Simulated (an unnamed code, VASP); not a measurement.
# NaF (Villiaumite): VASP beside the unnamed code, part 2 of 2

Aim: how closely do two programs agree when they are given the same cell, functional and k mesh? The structure shown is the end of the unnamed-code relaxation below.

VASP 6.6.1 and the unnamed code.

So far: Starting point; the unnamed code: relaxation, HSE06.

**3. VASP: single point, HSE06**

Level of this step: HSE06; plane waves and PAW (Na_pv, F) (VASP).

The same cell, functional, mesh and smearing now go to VASP, with its own data sets.

Lines of VASP's logs that name or quote its potential files are left out.

The run reads the wave functions of an earlier VASP run, which isn't shown here.

The input, INCAR:

```
SYSTEM = NaF
PREC = Accurate
ENCUT = 520
EDIFF = 1E-06
NELM = 100
ISMEAR = 0
SIGMA = 0.02
LREAL = .FALSE.
ALGO = Normal
LHFCALC = .TRUE.
AEXX = 0.25
GGA = PE
HFSCREEN = 0.208
LASPH = .TRUE.
NBANDS = 13
PRECFOCK = Fast
LORBIT = 11
LWAVE = .FALSE.
LCHARG = .FALSE.
KPAR = 8
ISIF = 2
```

The input, POSCAR:

```
NaF
1.0
    0.0000000000      2.3189859345      2.3189859345
    2.3189859345      0.0000000000      2.3189859345
    2.3189859345      2.3189859345      0.0000000000
Na F
1 1
Direct
    0.0000000000      0.0000000000      0.0000000000
    0.5000000000      0.5000000000      0.5000000000
```

The input, KPOINTS:

```
Automatic mesh
0
Gamma
6 6 6
0 0 0
```

Potentials, in the order of the species: Na_pv and F (PBE family, release 64).

On the command line:

```console
mpirun -np 8 vasp_std
```

Numbers of over 12 decimals in the logs are rounded to 6 here.

The log of the run:

```text
[banner, memory and clock lines left out]
running    8 mpi-ranks, on    1 nodes
 distrk:  each k-point on    1 cores,    8 groups
 distr:  one band on    1 cores,    1 groups

 POSCAR found type information on POSCAR NaF
 POSCAR found :  2 types and       2 ions
|                                                                             |
|           W    W    AA    RRRRR   N    N  II  N    N   GGGG   !!!           |
|           W    W   A  A   R    R  NN   N  II  NN   N  G    G  !!!           |
|           W    W  A    A  R    R  N N  N  II  N N  N  G       !!!           |
|           W WW W  AAAAAA  RRRRR   N  N N  II  N  N N  G  GGG   !            |
|           WW  WW  A    A  R   R   N   NN  II  N   NN  G    G                |
|           W    W  A    A  R    R  N    N  II  N    N   GGGG   !!!           |
|                                                                             |
|     For optimal performance we recommend to set                             |
|       NCORE = 2 up to number-of-cores-per-socket                            |
|     NCORE specifies how many cores store one orbital (NPAR=cpu/NCORE).      |
|     This setting can greatly improve the performance of VASP for DFT.       |
|     The default, NCORE=1 might be grossly inefficient on modern             |
|     multi-core architectures or massively parallel machines. Do your        |
|     Unfortunately you need to use the default for GW and RPA                |
|     calculations (for HF NCORE is supported but not extensively tested      |
|     yet).                                                                   |
|                                                                             |

 LDA part: xc-table for (Slater+PW92), standard interpolation
 found WAVECAR, reading the header
 POSCAR, INCAR and KPOINTS ok, starting setup
 FFT: planning ... GRIDC
 FFT: planning ... GRID_SOFT
 FFT: planning ... GRID
 reading WAVECAR
 the WAVECAR file was read successfully
 initial charge from wavefunction
 entering main loop
       N       E                     dE             d eps       ncg     rms          rms(c)
DAV:   1    -0.103149404375E+02   -0.10315E+02   -0.26944E-01   416   0.500E+00    0.399E-01
DAV:   2    -0.103129734565E+02    0.19670E-02   -0.94089E-03   436   0.141E+00    0.206E-01
DAV:   3    -0.103123687592E+02    0.60470E-03   -0.30777E-03   486   0.576E-01    0.153E-01
DAV:   4    -0.103122452758E+02    0.12348E-03   -0.13719E-04   486   0.218E-01    0.921E-02
DAV:   5    -0.103121858280E+02    0.59448E-04   -0.61247E-05   426   0.119E-01    0.466E-02
DAV:   6    -0.103121716290E+02    0.14199E-04   -0.91026E-06   426   0.469E-02    0.261E-02
DAV:   7    -0.103121671109E+02    0.45181E-05   -0.26579E-06   426   0.331E-02    0.158E-02
DAV:   8    -0.103121661402E+02    0.97072E-06   -0.12213E-06   431   0.201E-02
   1 F= -.10312166E+02 E0= -.10312166E+02  d E =-.592735E-59
```

From OUTCAR (step 3):

```text
ion  position               nearest neighbor table
   1  0.000  0.000  0.000-   2 2.32   2 2.32   2 2.32   2 2.32   2 2.32   2 2.32
   2  0.500  0.500  0.500-   1 2.32   1 2.32   1 2.32   1 2.32   1 2.32   1 2.32

  LATTYP: Found a face centered cubic cell.
 ALAT       =     4.6379718690

 Subroutine GETGRP returns: Found 48 space group operations
 (whereof 48 operations were pure point group operations)

The static configuration has the point symmetry O_h .

 Found     16 irreducible k-points:

   k-points           NKPTS =     16   k-points in BZ     NKDIM =    216   number of bands    NBANDS=     13

   dimension x,y,z NGX =    24 NGY =   24 NGZ =   24
   dimension x,y,z NGXF=    48 NGYF=   48 NGZF=   48

   ENCUT  =  520.0 eV  38.22 Ry    6.18 a.u.   6.10  6.10  6.10*2*pi/ulx,y,z

   NELECT =      14.0000    total number of electrons

 k-points in reciprocal lattice and weights: Automatic mesh
   0.00000000  0.00000000  0.00000000       0.005
   0.16666667  0.00000000  0.00000000       0.037
   0.33333333  0.00000000  0.00000000       0.037
   0.50000000  0.00000000  0.00000000       0.019
   0.16666667  0.16666667  0.00000000       0.028
   0.33333333  0.16666667  0.00000000       0.111
   0.50000000  0.16666667  0.00000000       0.111
  -0.33333333  0.16666667  0.00000000       0.111
  -0.16666667  0.16666667  0.00000000       0.056
[...]
-0.33333333  0.33333333  0.16666667       0.111
  -0.33333333  0.50000000  0.16666667       0.056

  exchange ACFDT corr.  =         0.00000000  see jH, gK, PRB 81, 115126

 average (electrostatic) potential at core
       1 -40.7444       2 -70.2168

 E-fermi :  -3.5488

 k-point     1 :       0.0000    0.0000    0.0000
  band No.  band energies     occupation
    ...
      3     -24.1547      2.00000
      4     -24.1547      2.00000
      5      -3.7748      2.00000
      6      -3.7748      2.00000
      7      -3.7747      2.00000
      8       4.6591      0.00000
      9      17.5576      0.00000
     10      17.5576      0.00000
     11      17.5576      0.00000
     12      20.1662      0.00000
    ...

 k-point     2 :       0.1667    0.0000    0.0000
  band No.  band energies     occupation
    ...
      3     -24.1573      2.00000
      4     -23.8697      2.00000
      5      -4.2500      2.00000
      6      -3.8427      2.00000
      7      -3.8426      2.00000
      8       5.5925      0.00000
      9      14.9999      0.00000
     10      17.9788      0.00000
     11      17.9788      0.00000
     12      21.9239      0.00000
    ...

 k-point     3 :       0.3333    0.0000    0.0000
  band No.  band energies     occupation
    ...
      3     -24.1625      2.00000
      4     -23.5472      2.00000
      5      -5.0446      2.00000
      6      -3.9758      2.00000
      7      -3.9757      2.00000
      8       7.6316      0.00000
      9      12.4992      0.00000
     10      18.6296      0.00000
     11      18.6296      0.00000
     12      21.4606      0.00000
    ...

  Total        0.0143422      0.0143422      0.0143422     -0.0000000     -0.0000000      0.0000000
  in kB        0.9213024      0.9213024      0.9213024     -0.0000000     -0.0000000      0.0000000
  external PRESSURE =       0.9213024 kB  Pullay stress =       0.0000000 kB

  energy-cutoff  :      520.00
  volume of cell :       24.94
      direct lattice vectors                 reciprocal lattice vectors
     0.000000000  2.318985935  2.318985935    -0.215611485  0.215611485  0.215611485
     2.318985935  0.000000000  2.318985935     0.215611485 -0.215611485  0.215611485
     2.318985935  2.318985935  0.000000000     0.215611485  0.215611485 -0.215611485

 POSITION                                       TOTAL-FORCE (eV/Angst)
 -----------------------------------------------------------------------------------
      0.00000      0.00000      0.00000         0.000000     -0.000000      0.000000
      2.31899      2.31899      2.31899        -0.000000      0.000000     -0.000000
 -----------------------------------------------------------------------------------
    total drift:                                0.000001      0.000001      0.000001

  FREE ENERGIE OF THE ION-ELECTRON SYSTEM (eV)
  ---------------------------------------------------
  free  energy   TOTEN  =       -10.3121661402 eV

  energy  without entropy=      -10.3121661402  energy(sigma->0) =      -10.31216614

 total charge
# of ion       s       p       d       tot
------------------------------------------
    1        0.045   5.997   0.000   6.043
    2        1.737   4.415   0.000   6.152
--------------------------------------------------
tot          1.782  10.413   0.000  12.194

[... 3 further parts left out ...]
```

The run ends at a pressure of 0.09 GPa.

**4. Comparison**

Known differences besides the potentials themselves: exact exchange at q = 0 is treated differently, which shows on coarse meshes; VASP keeps PBE cores, the unnamed code makes them for the functional; the data sets hold 16 valence electrons in the unnamed code (on its default PAW (the set named soft_2) files) and 14 in VASP; the cutoff is 420 eV in the unnamed code and 520 eV in VASP; the unnamed code's pressure holds a Pulay correction, VASP's none; VASP takes a coarser grid for exact exchange (PRECFOCK = Fast). Total energies have different zeros and are not compared.

Compared:

```csv
quantity,unnamed code,VASP,difference
pressure (GPa),0.01,0.09,-0.08
gap on the k mesh (eV),8.464,8.434,+0.031
```

A gap on the mesh is an upper bound, since the band edges may lie between its points.

**5. Summary of results**

* difference in gap on the k mesh (single point, HSE06): 0.031 eV

What this shows: The difference in gap on the k mesh is 0.031 eV (single point, HSE06), within the 0.08 eV picked in this series as the mark of a large difference. The data sets hold unlike numbers of valence electrons (16 in the unnamed code and 14 in VASP), so part of the differences may come from the potentials. 1 further pair of this series is not shown here. How closely two codes agree says nothing of how well the functional describes the real material.

[Lines on the potential files, build, host, timing and source positions are cut from VASP's logs without a mark.]

[Logs are printed without paths, hosts, clocks, repeated set-up lines and the standing remarks that a program may print on its own settings, such as how far it seeks lower states.]

[Hosts, paths, dates, database ids (printed as entryN), source tags and the programs' standing remarks are cut or masked in the printed files.]

[VASP runs that did not converge can be left out without a line of their own.]
